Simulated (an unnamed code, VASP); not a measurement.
# YVO4 (Wakefieldite-(Y)) in two plane-wave programs, part 2 of 3

Wanted: the spread between two codes on one cell, functional and k mesh. The cell is taken from a series of VASP runs on this material, whose earlier steps may have relaxed, scaled or displaced it; both programs get it as it stands.

VASP 6.6.1 and the unnamed code.

So far: The structure; VASP: band structure, LDA.

## 3. The unnamed code: band structure, LDA

Level of this step: the unnamed code beside VASP: Kohn-Sham DFT, plane waves, LDA (unnamed code).

The unnamed code runs on its default PAW (the set named soft_2) files.

The same cell, functional (in two slightly different forms), mesh and smearing now go to the unnamed code, which takes its cutoff from its data sets.

File input.yaml:

```yaml
crystal:
  lattice:
    - [-3.55915, 3.55915, 3.14465]
    - [3.55915, -3.55915, 3.14465]
    - [3.55915, 3.55915, -3.14465]
  atoms:
    - { symbol: "Y", position: [0.0, 0.0, 0.0] }
    - { symbol: "Y", position: [0.75, 0.25, 0.5] }
    - { symbol: V, position: [0.25, 0.75, 0.5], spin: 2.0 }
    - { symbol: V, position: [0.5, 0.5, 0.0], spin: -2.0 }
    - { symbol: O, position: [0.6763732602, 0.8610229508, 0.1846496906] }
    - { symbol: O, position: [0.6110229508, 0.9263732602, 0.6846496906] }
    - { symbol: O, position: [0.6763732602, 0.4917235696, 0.8153503094] }
    - { symbol: O, position: [0.2417235696, 0.9263732602, 0.3153503094] }
    - { symbol: O, position: [0.0736267398, 0.7582764304, 0.6846496906] }
    - { symbol: O, position: [0.1389770492, 0.3236267398, 0.8153503094] }
    - { symbol: O, position: [0.0736267398, 0.3889770492, 0.3153503094] }
    - { symbol: O, position: [0.5082764304, 0.3236267398, 0.1846496906] }
hamiltonian:
  xc: lda
  pseudopotentials: { kind: paw }
magnetization:
  spin_polarized: true
kpoints:
  mp_grid: { grid: [6, 6, 6] }
  band_path:
    path:
      - [0.0, 0.0, 0.0]
      - [0.0, 0.0, 0.14286]
      - [0.0, 0.0, 0.28571]
      - [0.0, 0.0, 0.5]
      - [-0.07143, 0.07143, 0.5]
      - [-0.28571, 0.28571, 0.5]
      - [-0.42857, 0.42857, 0.5]
      - [-0.42857, 0.42857, 0.42857]
      - [-0.28571, 0.28571, 0.28571]
      - [-0.07143, 0.07143, 0.07143]
      - [0.0, 0.0, 0.0]
      - [0.12719, 0.12719, -0.12719]
      - [0.31797, 0.31797, -0.31797]
      - [0.44516, 0.44516, -0.44516]
      - [0.3894, 0.3894, -0.24654]
      - [0.33364, 0.33364, -0.04793]
      - [0.25, 0.25, 0.25]
      - [0.21429, 0.28571, 0.21429]
      - [0.10714, 0.39286, 0.10714]
      - [0.03571, 0.46429, 0.03571]
      - [0.0, 0.5, 0.0]
      - [-0.19078, 0.5235, 0.19078]
      - [-0.31797, 0.53917, 0.31797]
      - [-0.44516, 0.55484, 0.44516]
      - [-0.46083, 0.53917, 0.46083]
      - [-0.48433, 0.51567, 0.48433]
      - [-0.5, 0.5, 0.5]
      - [0.07143, 0.07143, 0.42857]
      - [0.14286, 0.14286, 0.35714]
      - [0.25, 0.25, 0.25]
    npoints: 1
scf:
  occupations: { method: gaussian, width: 0.03 }
  n_extra_bands: 16
output:
  forces: true
  stress: true
  eigenvalues: true
```

Launch:

```
> dft run input.yaml --threads 4 --pin off --max-ram 9216MiB --backend cpu --events-out ev --progress --plain --runs-dir out
```

Numbers of over 12 decimals in the logs are rounded to 6 here.

Log:

```text
scf.n_extra_bands = 16 over 48 filled bands (N_el = 96.0): the run solves 64 bands
Engine: dft, aarch64-unknown-linux-gnu
Pseudopotentials: kind: paw
Pseudopotential: Y, paw, valence charge 11, recommended cutoff 420 eV (normal), Y.paw
Pseudopotential: V, paw, valence charge 13, recommended cutoff 420 eV (normal), V.paw
Pseudopotential: O, paw, valence charge 6, recommended cutoff 420 eV (normal), O.paw
Functional definition: SPW92
  exchange = slater_x
  correlation = pw_c
Crystal: 12 atoms, lattice volume = 159.340 Å³
Basis set: ecut = 420 eV, 3111 PW (Γ)
Bands: 64, of which v1, the nominal top of the filled ones, is band 48 counted from 1 (47 counted from 0)
Symmetry: 8 space group operations
Space group: I-4m2 (ITA 119), of the structure as read, at distance tolerance 5.4e-5 Å
Magnetic group: BNS 141.558 (UNI 1218), of the structure as read, at distance tolerance 5.4e-5 Å
k-points: 30 of 216 (time reversal used)
Non-local potential: Y, projectors of the file, l = 0: 3, l = 1: 2, l = 2: 2, l = 3: 1
Non-local potential: V, projectors of the file, l = 0: 3, l = 1: 2, l = 2: 3, l = 3: 1
Non-local potential: O, projectors of the file, l = 0: 2, l = 1: 2, l = 2: 1
PAW form: soft (Blöchl's): semilocal exchange-correlation on the pseudo side does not see the compensation charge
PAW frozen core: Y, regenerated for the run's functional, and the local potential with it (the file was generated under x = pbe(κ = 0.804, μ = 0.219515), c = pbe(β = 0.066725))
PAW frozen core: V, regenerated for the run's functional, and the local potential with it (the file was generated under x = pbe(κ = 0.804, μ = 0.219515), c = pbe(β = 0.066725))
PAW frozen core: O, regenerated for the run's functional, and the local potential with it (the file was generated under x = pbe(κ = 0.804, μ = 0.219515), c = pbe(β = 0.066725))
PAW one-centre angular grid: Y, 590 points (default); XC on 64 Gauss nodes
PAW one-centre angular grid: V, 590 points (default); XC on 64 Gauss nodes
PAW one-centre angular grid: O, 110 points (default); XC on 64 Gauss nodes
Initial density: superposition of atomic densities (chi_scale 0.1, normalization cell, long waves kept (reshape's long-wave potential 0.00 eV rms))
Starting moments: Σ|m| = 4 μB on 2 of 12 sites
Starting magnetic order: antiferromagnet; an inversion exchanges its spin sublattices: spin-degenerate at every k-point
Initial wavefunctions: pseudopotential atomic-orbital guess
Functional: x = slater, c = lda
SCF iter   1: F=—  HF=-17674.941993 eV  |F-HF|=—  |Δ(HF+E_count)|=         —  Δρ=6.74e-2 (↑6.74e-2 ↓6.74e-2)  dr2=7.24e0  dr2_m=5.18e0  M=0.000 μB ∫|m|=0.177 μB  β_m=0.30  ethr=3.10e-3  ⟨swp⟩=5.5  Hψ=12618  notcnv=0  defer=196
Mixer restart at iter 1: flushing history
preconditioner: auto → Resta (q_TF=auto, 2.507 Å⁻¹)  ε∞=4.4  [insulator: Δε(μ)=3.457 eV  Ē_g=13.843 eV  σ=0.030 eV  W_gap=1.00  n_scr=46 (ndim 8)  ℏωp=25.6 eV  f_vac=0.000  D(μ)=0.00/eV (n_scr^D=0)  ε∞_Penn≈4.4]
spin=Collinear: Resta preconditioning applied to the charge; magnetization (m = ρ↑ − ρ↓) channel mixes plain (no charge-response kernel on spin).
SCF iter   2: F=—  HF=-17670.949335 eV  |F-HF|=—  |Δ(HF+E_count)|=    3.99e0  Δρ=4.58e-2 (↑4.58e-2 ↓4.58e-2)  dr2=2.38e0  dr2_m=2.53e0  M=0.000 μB ∫|m|=0.183 μB  β_m=0.52  ethr=3.10e-3  ⟨swp⟩=2.9  Hψ=7172  notcnv=0  defer=608
SCF iter   3: F=—  HF=-17670.840561 eV  |F-HF|=—  |Δ(HF+E_count)|=   1.09e-1  Δρ=1.40e-2 (↑1.40e-2 ↓1.40e-2)  dr2=5.46e-1  dr2_m=2.11e-1  M=0.000 μB ∫|m|=0.089 μB  β_m=0.60  ethr=2.48e-3  ⟨swp⟩=2.2  Hψ=5828  notcnv=0  defer=608
SCF iter   4: F=—  HF=-17670.884693 eV  |F-HF|=—  |Δ(HF+E_count)|=   4.41e-2  Δρ=3.19e-3 (↑3.19e-3 ↓3.19e-3)  dr2=9.45e-2  dr2_m=2.77e-4  M=0.000 μB ∫|m|=0.025 μB  β_m=0.72  ethr=5.69e-4  ⟨swp⟩=2.6  Hψ=6823  notcnv=0  defer=702
SCF iter   5: F=—  HF=-17670.862098 eV  |F-HF|=—  |Δ(HF+E_count)|=   2.26e-2  Δρ=1.38e-3 (↑1.38e-3 ↓1.38e-3)  dr2=1.33e-2  dr2_m=7.88e-5  M=0.000 μB ∫|m|=0.006 μB  β_m=0.80  ethr=9.85e-5  ⟨swp⟩=2.1  Hψ=5496  notcnv=0  defer=702
SCF iter   6: F=—  HF=-17670.866122 eV  |F-HF|=—  |Δ(HF+E_count)|=   4.02e-3  Δρ=7.06e-4 (↑7.06e-4 ↓7.05e-4)  dr2=4.27e-3  dr2_m=4.37e-6  M=0.000 μB ∫|m|=0.002 μB  β_m=0.90  ethr=1.39e-5  ⟨swp⟩=2.0  Hψ=5160  notcnv=0  defer=702
SCF iter   7: F=—  HF=-17670.866312 eV  |F-HF|=—  |Δ(HF+E_count)|=   1.90e-4  Δρ=3.65e-4 (↑3.65e-4 ↓3.65e-4)  dr2=1.03e-3  dr2_m=6.73e-7  M=0.000 μB ∫|m|=0.001 μB  β_m=0.95  ethr=4.44e-6  ⟨swp⟩=2.4  Hψ=6952  notcnv=0  defer=702
SCF iter   8: F=—  HF=-17670.866360 eV  |F-HF|=—  |Δ(HF+E_count)|=   4.79e-5  Δρ=7.34e-5 (↑7.16e-5 ↓7.34e-5)  dr2=3.88e-5  dr2_m=9.61e-8  M=0.000 μB ∫|m|=0.000 μB  β_m=0.97  ethr=1.08e-6  ⟨swp⟩=2.5  Hψ=5521  notcnv=0  defer=702
SCF iter   9: F=—  HF=-17670.866364 eV  |F-HF|=—  |Δ(HF+E_count)|=   3.87e-6  Δρ=2.65e-5 (↑2.65e-5 ↓1.96e-5)  dr2=2.92e-6  dr2_m=3.02e-8  M=0.000 μB ∫|m|=0.000 μB  β_m=0.78  ethr=4.04e-8  ⟨swp⟩=2.2  Hψ=6000  notcnv=0  defer=702
SCF iter  10: F=—  HF=-17670.866364 eV  |F-HF|=—  |Δ(HF+E_count)|=   2.51e-7  Δρ=8.14e-6 (↑5.16e-6 ↓8.14e-6)  dr2=2.56e-7  dr2_m=6.99e-9  M=0.000 μB ∫|m|=0.000 μB  β_m=0.77  ethr=3.04e-9  ⟨swp⟩=2.0  Hψ=5763  notcnv=0  defer=702
SCF iter  11: F=—  HF=-17670.866364 eV  |F-HF|=—  |Δ(HF+E_count)|=   2.63e-8  Δρ=2.37e-6 (↑1.82e-6 ↓2.37e-6)  dr2=2.89e-8  dr2_m=7.48e-10  M=0.000 μB ∫|m|=0.000 μB  β_m=0.86  ethr=2.66e-10  ⟨swp⟩=2.5  Hψ=6001  notcnv=0  defer=702
SCF iter  12: F=-17670.866364 eV  HF=-17670.866364 eV  |F-HF|=6.66e-9  |Δ(HF+E_count)|=   2.84e-9  Δρ=9.74e-7 (↑9.74e-7 ↓9.69e-7)  dr2=7.33e-9  dr2_m=1.26e-11  M=0.000 μB ∫|m|=0.000 μB  ethr=3.01e-11  ⟨swp⟩=8.9  Hψ=17633  notcnv=0
SCF 1 converged in 12 iterations: F = -17670.866364 eV  dr2 = 7.33e-9
  greatest PAW one-centre occupation: 1.000 electrons in one spin orbital (limit 2), on the V atom at site 3 (counted from 0), in its partial waves of l = 0
WARN: the starting moments were not kept: the SCF closed with an absolute magnetisation of 5.3e-6 μB, where they sum to 4 μB in size (2 sites). That is at most 0.1 of that sum. Measured as dr2_m measures the in/out step, that magnetisation stands 3.4e-12 eV from none, at or under the dr2_threshold of 1.0e-7 eV: it is no larger than a step whose dr2_m would equal this threshold. The system may hold no moment; this SCF [...]
NSCF: frozen V_eff on 30 k-points
SCF converged after 12 iterations
Magnetization: 0.0000 μB (48.0000 up, 48.0000 down)
Absolute magnetization: 0.0000 μB (∫|ρ↑−ρ↓|, with the PAW one-centre terms)
Spin contamination: 0.0000 ħ² per cell (⟨S²⟩ above its minimum at these occupations)
Per-site moments (μB) at R_I (Å): [(-2.193394111389305e-9, 0.945459), (1.0499616758952562e-9, 0.945459), (-5.683609162637529e-7, 0.709463), (5.586815403195839e-7, 0.709463), (-3.4233325685383094e-7, 0.709463), (3.4826326747094663e-7, 0.709463), (-3.423332569288276e-7, 0.709463), (3.4826326748894047e-7, 0.709463), (3.4826326746353975e-7, 0.709463), (-3.4233325692275253e-7, 0.709463), (3.4826326748186176e-7, 0.709463), (-3.423332569128196e-7, 0.709463)]
Free energy (F): -17670.866364 eV
Harris-Foulkes:  -17670.866364 eV  (|F-HF|=6.66e-9)
Internal energy: -17670.866364 eV  (E = F + TS)
E sigma→0 (E₀):  -17670.866364 eV
Fermi energy:    7.309723 eV
--- Per-component energies (eV) ---
  E_band       = -874.444260
  E_kinetic    = 2671.089835
  E_local      = -7272.044818  (includes V_loc(G=0)·N_el)
  E_nonlocal   = 412.708890
  E_hartree    = 2789.440729
  E_xc         = -1181.108770
  E_vxc        = -1471.401911  (∫ρ·V_xc dr)
  E_paw        = -8741.731018  (= ΣΔE_a)
  E_vpaw       = -793.701559  (= ΣTr[D̂ρ^β])
  E_aug_tail   = 0.020635  (compensation charges beyond the density's cutoff)
  E_ewald      = -6351.368690
  E_core_change = 2.126843  (= ΣΔE_core)
  E_smearing   = -0.000000  (= −TS)
  E_closure    = -0.000000  (closes the sum)
  Σ components = -17670.866364   (vs F -17670.866364, Δ=0.00e0)
--- Forces (eV/Å), atoms counted from 1 ---
  atom   1  Y      0.00000000     0.00000000     0.00000000
  atom   2  Y     -0.00000000     0.00000000     0.00000000
  atom   3  V      0.00000000     0.00000000     0.00000000
  atom   4  V     -0.00000000     0.00000000    -0.00000000
  atom   5  O     -0.48482081     0.00000000    -0.42183646
  atom   6  O     -0.00000000    -0.48482176    -0.42183759
  atom   7  O      0.48482081     0.00000000    -0.42183646
  atom   8  O     -0.00000000     0.48482176    -0.42183759
  atom   9  O     -0.48482176     0.00000000     0.42183759
  atom  10  O      0.00000000     0.48482081     0.42183646
  atom  11  O      0.48482176     0.00000000     0.42183759
  atom  12  O      0.00000000    -0.48482081     0.42183646
  max |Σ_I F_I| component: 2.78e-16 eV/Å
--- Stress (GPa, compression-positive) ---
       -6.314956       0.000000       0.000000
        0.000000      -6.314956       0.000000
        0.000000       0.000000      -9.195546
  P = ⅓ Tr σ = -7.2752 GPa (-72.752 kbar)
--- Band table (eV; the first three rows and the last of 60) ---
  k-point 0 ↑: bands = [... 44 lower, 5.5133, 5.5302, 5.5302, 5.9178, 8.7016, 9.3989, 9.6099, 9.6784, ... 12 higher]
  k-point 1 ↑: bands = [... 44 lower, 5.4165, 5.4512, 5.5474, 5.8571, 8.8223, 9.4036, 9.5622, 9.7215, ... 12 higher]
  k-point 2 ↑: bands = [... 44 lower, 5.2043, 5.3119, 5.5306, 5.6947, 9.1232, 9.4243, 9.4720, 9.7470, ... 12 higher]
  k-point 29 ↓: bands = [... 44 lower, 5.0964, 5.0964, 5.3669, 5.3669, 9.4363, 9.4363, 9.7338, 9.7338, ... 12 higher]
```

It took 78 s on 4 threads of Arm Neoverse V1, shared host; peak memory 0.96 GiB.

## 4. Side by side

Known differences besides the potentials themselves: the two LDA forms differ slightly; the cutoff is 420 eV in the unnamed code and 460 eV in VASP; VASP's log shows a relativistic correction to its local exchange, the unnamed code's none. Total energies have different zeros and are not compared.

The two programs side by side:

```
                                        quantity  unnamed  VASP  difference
                                  pressure (GPa)   -7.28  -6.95       -0.32
pressure without the unnamed code's Pulay correction (GPa)   -8.10  -6.95       -1.14
```

Forces on 7 of the 12 atoms, those with the largest forces and the largest differences (eV/Å; atoms numbered as in POSCAR):

```csv
atom,"unnamed code x, y, z","VASP x, y, z"
O5,"-0.485, 0.000, -0.422","-0.311, 0.000, -0.284"
O6,"0.000, -0.485, -0.422","0.000, -0.311, -0.284"
O7,"0.485, 0.000, -0.422","0.311, 0.000, -0.284"
O8,"0.000, 0.485, -0.422","0.000, 0.311, -0.284"
O9,"-0.485, 0.000, 0.422","-0.311, 0.000, 0.284"
O11,"0.485, 0.000, 0.422","0.311, 0.000, 0.284"
O12,"0.000, -0.485, 0.422","0.000, -0.311, 0.284"
```

The forces differ by 105 meV/Å r.m.s., which is 52.6 % of the r.m.s. force of 0.20 eV/Å (both taken over all components). The unnamed code's pressure holds a Pulay correction of 0.82 GPa; VASP's holds none.

## 5. What the set-up changes

Further runs change the set-up of one program: the unnamed code's method, potentials or start, or VASP's data sets, cutoff or form of LDA. The table gives the unnamed code less VASP for each quantity, since a change that brings one quantity closer may part another.

```csv
run,r.m.s. force difference (meV/Å),pressure (GPa),pressure without the unnamed code's Pulay correction (GPa)
as above,105,-0.32,-1.1
cores kept as stored,91,-0.13,-0.88
The unnamed code's larger PAW set (cutoff 930 eV),81,-0.046,
norm-conserving potentials (cutoff 1143 eV),103,-0.40,
```

Wall times of the further runs, in the table's order: the unnamed code 78 s, the unnamed code 4.2 min and the unnamed code 3 min, on 4 threads of Arm Neoverse V1, shared host.

## 6. The unnamed code: band structure, PBE

A single point gives forces, pressure and levels at one fixed geometry, so differences don't come from the geometry; what else differs is listed under the comparison.

The cell is taken from a series of VASP runs on this material, whose earlier steps may have relaxed, scaled or displaced it; both programs get it as it stands.

Edit input.yaml of step 3 so:

```diff
@@ -19,3 +19,3 @@
 hamiltonian:
-  xc: lda
+  xc: pbe
   pseudopotentials: { kind: paw }
```

Log:

```text
[...]
Crystal: 12 atoms, lattice volume = 159.340 Å³
Basis set: ecut = 420 eV, 3111 PW (Γ), exchange–correlation on 80×80×80 points (8 copies of the dense FFT grid, shifted against one another)
Bands: 64, of which v1, the nominal top of the filled ones, is band 48 counted from 1 (47 counted from 0)
Symmetry: 8 space group operations
[...]
k-point 1 ↑: bands = [... 44 lower, 5.8148, 5.8471, 5.9390, 6.2404, 9.2991, 9.8639, 10.0131, 10.1494, ... 12 higher]
  k-point 2 ↑: bands = [... 44 lower, 5.6090, 5.7097, 5.9229, 6.0830, 9.5887, 9.8817, 9.9275, 10.1729, ... 12 higher]
  k-point 29 ↓: bands = [... 44 lower, 5.4991, 5.4991, 5.7651, 5.7651, 9.8890, 9.8890, 10.1594, 10.1594, ... 12 higher]
[key lines of the parts left out:]
SCF converged after 13 iterations
Magnetization: 0.0000 μB (48.0000 up, 48.0000 down)
Free energy (F): -18078.428534 eV
Fermi energy:    7.741021 eV
P = ⅓ Tr σ = 2.4728 GPa (24.728 kbar)
```

It took 85 s on 4 threads; peak memory 0.99 GiB.

(Continued in part 3 of 3.)

[Lines on the potential files, build, host, timing and source positions are cut from VASP's logs without a mark.]

[Logs are printed without paths, hosts, clocks, repeated set-up lines and the standing remarks that a program may print on its own settings, such as how far it seeks lower states.]

[Hosts, paths, dates, database ids (printed as entryN), source tags and the programs' standing remarks are cut or masked in the printed files.]
